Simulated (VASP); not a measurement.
# TiGaPd (P6_3/mmc) in VASP: notebook, part 2 of 2

VASP 6.6.1. Earlier steps stand in the parts before.

## Step 3: Single point, r2SCAN+D4

This run uses another cell than the first one, of 15.92 Å³/atom, 1.026 times its volume.

The input, POSCAR:

```
TiGaPd
1.0
    4.4873200398      0.0000000000      0.0000000000
   -2.2436600148      3.8861331487      0.0000000000
    0.0000000000      0.0000000000      5.4772327791
Ti Ga Pd
2 2 2
Direct
    0.0000000000      0.0000000000      0.0000000000
    0.0000000000      0.0000000000      0.5000000000
    0.3333333333      0.6666666667      0.7500000000
    0.6666666667      0.3333333333      0.2500000000
    0.3333333333      0.6666666667      0.2500000000
    0.6666666667      0.3333333333      0.7500000000
```

The input, INCAR.step1:

```
SYSTEM = TiGaPd
PREC = Accurate ; ENCUT = 520
ISMEAR = 1 ; SIGMA = 0.1
LREAL = .False. ; LASPH = .True.
NELM = 60 ; NBANDS = 44
GGA = PE ; ALGO = Normal
EDIFF = 1E-4 ; LWAVE = .True.
LCHARG = .False.
```

The input, INCAR.step2:

```
SYSTEM = TiGaPd
PREC = Accurate ; ENCUT = 520
EDIFF = 1E-6 ; ISMEAR = 1
SIGMA = 0.1 ; LREAL = .False.
LASPH = .True. ; NELM = 60
ALGO = Normal ; ISIF = 2
LWAVE = .False. ; LCHARG = .False.
METAGGA = R2SCAN ; LMIXTAU = .True.
IVDW = 13 ; VDW_S6 = 1.0
VDW_S8 = 0.6018749 ; VDW_A1 = 0.51559235
VDW_A2 = 5.77342911 ; NBANDS = 44
ISTART = 1
```

The input, KPOINTS:

```
Automatic mesh
0
Gamma
  6 6 5
  0 0 0
```

Potentials or basis: VASP PAW PBE potentials, release 64 (Ti_sv, Ga_d, Pd).

Launch:

```sh
$ cat potpaw_PBE.64/Ti_sv/POTCAR potpaw_PBE.64/Ga_d/POTCAR potpaw_PBE.64/Pd/POTCAR > POTCAR
$ cp INCAR.step1 INCAR
$ mpirun -np 1 vasp_std > vasp.out
$ cp INCAR.step2 INCAR
$ mpirun -np 1 vasp_std > vasp.out
```

OUTCAR:

```text
SYSTEM = TiGaPd
   PREC = Accurate
   ENCUT = 520
   EDIFF = 1E-6
   ISMEAR = 1
   LREAL = .False.
   LASPH = .True.
   NELM = 60
   ISIF = 2
   METAGGA = R2SCAN
   IVDW = 13
   ISTART = 1

 ion  position               nearest neighbor table
   1  0.000  0.000  0.000-   2 2.74   2 2.74   6 2.93   5 2.93   5 2.93   6 2.93   6 2.93   5 2.93

   2  0.000  0.000  0.500-   1 2.74   1 2.74   6 2.93   5 2.93   5 2.93   6 2.93   6 2.93   5 2.93

   3  0.333  0.667  0.750-   6 2.59   6 2.59   6 2.59   5 2.74   5 2.74
   4  0.667  0.333  0.250-   5 2.59   5 2.59   5 2.59   6 2.74   6 2.74
   5  0.333  0.667  0.250-   4 2.59   4 2.59   4 2.59   3 2.74   3 2.74   1 2.93   2 2.93   2 2.93
                             1 2.93   2 2.93   1 2.93
   6  0.667  0.333  0.750-   3 2.59   3 2.59   3 2.59   4 2.74   4 2.74   1 2.93   2 2.93   1 2.93
                             2 2.93   1 2.93   2 2.93

  LATTYP: Found a hexagonal cell.
 ALAT       =     4.4873200398
 C/A-ratio  =     1.2206022148

  Lattice vectors:

 A1 = (   4.4873200398,   0.0000000000,   0.0000000000)
 A2 = (  -2.2436600148,   3.8861331487,   0.0000000000)
 A3 = (   0.0000000000,   0.0000000000,   5.4772327791)

[... 184 lines left out ...]
 cond. band min:       8.7253995841   @ k =   0.0000   0.0000   0.4000
 fundamental gap:      0.0116549235
 Fermi energy:         8.7240485156

 k-point     1 :       0.0000    0.0000    0.0000
  band No.  band energies     occupation
      1     -50.9760      2.00000
      2     -50.8937      2.00000
      3     -26.2776      2.00000
      4     -26.2776      2.00000
      5     -26.2679      2.00000
      6     -26.2046      2.00000
[... 976 lines left out ...]
     43      11.0766      0.00000
     44      11.0766      0.00000

------------------------ aborting loop because EDIFF is reached ----------------------------------------

  DFT-D4 for vdW energy calculation

  Edisp (eV):   -0.79653

  FORCE on cell =-STRESS in cart. coord.  units (eV):
  Direction    XX          YY          ZZ          XY          YZ          ZX
  --------------------------------------------------------------------------------------
  -------------------------------------------------------------------------------------
  Total      -5.07178    -5.07178    -4.88692    -0.00000    -0.00000    -0.00000
  in kB     -85.07555   -85.07555   -81.97463    -0.00000    -0.00000    -0.00000
  external pressure =      -84.04 kB  Pullay stress =        0.00 kB

 VOLUME and BASIS-vectors are now :
 -----------------------------------------------------------------------------
  energy-cutoff  :      520.00
  volume of cell :       95.51
      direct lattice vectors                 reciprocal lattice vectors
     4.487320040  0.000000000  0.000000000     0.222850162  0.128662601  0.000000000
    -2.243660015  3.886133149  0.000000000     0.000000000  0.257325203  0.000000000
     0.000000000  0.000000000  5.477232779     0.000000000  0.000000000  0.182573946

 POSITION                                       TOTAL-FORCE (eV/Angst)
 -----------------------------------------------------------------------------------
      0.00000      0.00000      0.00000        -0.000000     -0.000000     -0.000000
      0.00000      0.00000      2.73862        -0.000000     -0.000000     -0.000000
      0.00000      2.59076      4.10792         0.000000     -0.000000     -0.000000
      2.24366      1.29538      1.36931        -0.000000      0.000000      0.000000
      0.00000      2.59076      1.36931        -0.000000      0.000000     -0.000000
      2.24366      1.29538      4.10792         0.000000     -0.000000      0.000000
 -----------------------------------------------------------------------------------
    total drift:                               -0.000000      0.000000     -0.000000

  FREE ENERGIE OF THE ION-ELECTRON SYSTEM (eV)
  ---------------------------------------------------
  free  energy   TOTEN  =       -99.4297428029 eV

  energy  without entropy=      -99.4260221488  energy(sigma->0) =      -99.42850258
```

It took 9.5 min on 1 thread of Oxide Virtual Turin-like, shared host; peak memory 0.25 GiB.

What came out:

- Free energy: -99.4297 eV
- Pressure: -8.4 GPa
- Band gap on the k mesh: zero (band 35 reaches 9.22 eV, above the bottom of band 36 at 8.12 eV)
- Dispersion energy per atom: -0.133 eV

Stress tensor (GPa, compression positive):
```
-8.51  0.00  0.00
 0.00 -8.51  0.00
 0.00  0.00 -8.20
```

Caveat: the PAW data sets were made with another functional, which shifts forces and pressure a little; pairwise dispersion overbinds metals, which lowers pressure and volume.

## Step 4: Single point, r2SCAN+D4

This run uses another cell than the first one, of 16.32 Å³/atom, 1.052 times its volume.

POSCAR: that of step 3 with these lines changed.

```diff
@@ -2,5 +2,5 @@
 1.0
-    4.4873200398      0.0000000000      0.0000000000
-   -2.2436600148      3.8861331487      0.0000000000
-    0.0000000000      0.0000000000      5.4772327791
+    4.5248725810      0.0000000000      0.0000000000
+   -2.2624362854      3.9186546033      0.0000000000
+    0.0000000000      0.0000000000      5.5230694941
 Ti Ga Pd
```

The input, INCAR.step1:

```
SYSTEM = TiGaPd
PREC     = Accurate       ! precision mode
ENCUT    = 520            ! plane-wave cutoff, eV
ISMEAR   = 1              ! smearing method
SIGMA    = 0.1            ! smearing width, eV
LREAL    = .False.        ! projectors in reciprocal space
LASPH    = .True.         ! aspherical terms in the spheres
NELM     = 60             ! most SCF steps
NBANDS   = 44             ! bands
GGA      = PE             ! functional
ALGO     = Normal         ! electronic algorithm
EDIFF    = 1E-4           ! SCF threshold, eV
LWAVE    = .True.         ! write WAVECAR
LCHARG   = .False.        ! write CHGCAR
```

The input, INCAR.step2:

```
SYSTEM = TiGaPd
PREC     = Accurate       ! precision mode
ENCUT    = 520            ! plane-wave cutoff, eV
EDIFF    = 1E-6           ! SCF threshold, eV
ISMEAR   = 1              ! smearing method
SIGMA    = 0.1            ! smearing width, eV
LREAL    = .False.        ! projectors in reciprocal space
LASPH    = .True.         ! aspherical terms in the spheres
NELM     = 60             ! most SCF steps
ALGO     = Normal         ! electronic algorithm
ISIF     = 2              ! what is computed and relaxed
LWAVE    = .False.        ! write WAVECAR
LCHARG   = .False.        ! write CHGCAR
METAGGA  = R2SCAN         ! meta-GGA
LMIXTAU  = .True.       
IVDW     = 13             ! dispersion correction
VDW_S6   = 1.0          
VDW_S8   = 0.6018749    
VDW_A1   = 0.51559235   
VDW_A2   = 5.77342911   
NBANDS   = 44             ! bands
ISTART   = 1
```

The input, KPOINTS:

```
regular mesh
0
Gamma
  6 6 5
  0 0 0
```

Launch:

```sh
$ cat potpaw_PBE.64/Ti_sv/POTCAR potpaw_PBE.64/Ga_d/POTCAR potpaw_PBE.64/Pd/POTCAR > POTCAR
$ cp INCAR.step1 INCAR
$ mpirun -np 1 vasp_std > vasp.out
$ cp INCAR.step2 INCAR
$ mpirun -np 1 vasp_std > vasp.out
```

It took 10 min on 1 thread of Oxide Virtual Turin-like, shared host; peak memory 0.25 GiB.

Results (log left out):

| Property | Result |
| --- | --- |
| Free energy | -99.2815 eV |
| Pressure | -11.2 GPa |
| Band gap on the k mesh | zero (band 35 reaches 8.89 eV, above the bottom of band 36 at 7.84 eV) |
| Dispersion energy per atom | -0.130 eV |

Stress tensor (GPa, compression positive):
```
-11.50   0.00   0.00
  0.00 -11.50   0.00
  0.00   0.00 -10.66
```

Levels at points of the mesh, in eV from the Fermi level:
```csv
k point,band 31,band 32,band 33,band 34,band 35,band 36,band 37,band 38,band 39,band 40
"(0.00, 0.00, 0.00)",-1.47,-1.47,-1.06,-0.81,0.27,0.27,1.46,1.46,2.34,2.34
"(0.50, 0.00, 0.00)",-1.81,-1.73,-1.52,-0.81,-0.69,-0.53,-0.51,0.77,0.77,1.32
```

Caveat: the PAW data sets were made with another functional, which shifts forces and pressure a little; pairwise dispersion overbinds metals, which lowers pressure and volume.

## Step 5: Summary

```csv
cell,gap on the mesh (eV),pressure (GPa)
"a = 4.449, b = 4.449, c = 5.431 Å, angles 90.0, 90.0, 120.0°, 6 atoms",none,-5.1
"a = 4.487, b = 4.487, c = 5.477 Å, angles 90.0, 90.0, 120.0°, 6 atoms",none,-8.4
"a = 4.525, b = 4.525, c = 5.523 Å, angles 90.0, 90.0, 120.0°, 6 atoms",none,-11.2
```

Alike in all rows: task single point; level r2SCAN+D4; potentials or basis VASP PAW PBE potentials, release 64 (Ti_sv, Ga_d, Pd); no spin polarisation; k mesh 6 × 6 × 5; cutoff (eV) 520; smearing methfessel-paxton 0.1 eV.

Caveats: the PAW data sets were made with another functional, which shifts forces and pressure a little; pairwise dispersion overbinds metals, which lowers pressure and volume.

Total energies depend on the potentials used, so only differences within one code and one set of settings carry meaning.
